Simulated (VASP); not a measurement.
A run of VASP 6.6.1 is set up as follows.

The input INCAR:

```
SYSTEM = BaCuSeO
PREC = Accurate
ENCUT = 520
EDIFF = 1E-6
ISMEAR = 0
SIGMA = 0.02
LREAL = .False.
LASPH = .True.
NELM = 80
ALGO = Normal
ISIF = 2
LWAVE = .False.
LCHARG = .True.
GGA = PS
LELF = .True.
LVHAR = .True.
NBANDS = 43
```

The input KPOINTS:

```
Automatic mesh
0
Gamma
  6 6 3
  0 0 0
```

File POSCAR:

```
BaCuSeO
1.0
    4.3096570000      0.0000000000      0.0000000000
    0.0000000000      4.3096570000      0.0000000000
    0.0000000000      0.0000000000      9.7815630000
Ba Se Cu O
2 2 2 2
Cartesian
    2.1548285000      0.0000000000      3.5191520468
    0.0000000000      2.1548285000      6.2624109532
    0.0000000000      2.1548285000      1.2746941639
    2.1548285000      0.0000000000      8.5068688361
    0.0000000000      0.0000000000      0.0000000000
    2.1548285000      2.1548285000      0.0000000000
    0.0000000000      0.0000000000      4.8907815000
    2.1548285000      2.1548285000      4.8907815000
```

Potentials or basis: VASP PAW PBE potentials, release 54 (Ba_sv, Se, Cu, O).

The run is started by

```bash
$ cat potpaw_PBE.54/Ba_sv/POTCAR potpaw_PBE.54/Se/POTCAR potpaw_PBE.54/Cu/POTCAR potpaw_PBE.54/O/POTCAR > POTCAR
$ mpirun -np 1 vasp_std > vasp.out
```

Question: What does it give for the largest force?

Answer: 0.402 eV/Å.

Question: Estimate the pressure.

Answer: -3.4 GPa.

Stress tensor (GPa, compression positive):
```
-3.71  0.00  0.00
 0.00 -3.71  0.00
 0.00  0.00 -2.82
```

Caveat: the PAW data sets were made with another functional, which shifts forces and pressure a little; the run has no spin polarisation; semilocal functionals often make such compounds metallic where correlation or magnetic order opens a gap, which also shifts bond lengths. Spin-orbit coupling is left out, which matters for the levels of Ba.

The PBEsol single point behind this (8 atoms in its input) took 4.2 min on one MPI rank of Intel Xeon Platinum 8259CL (Skylake/Cascade Lake). The host was shared, so the time is rough.
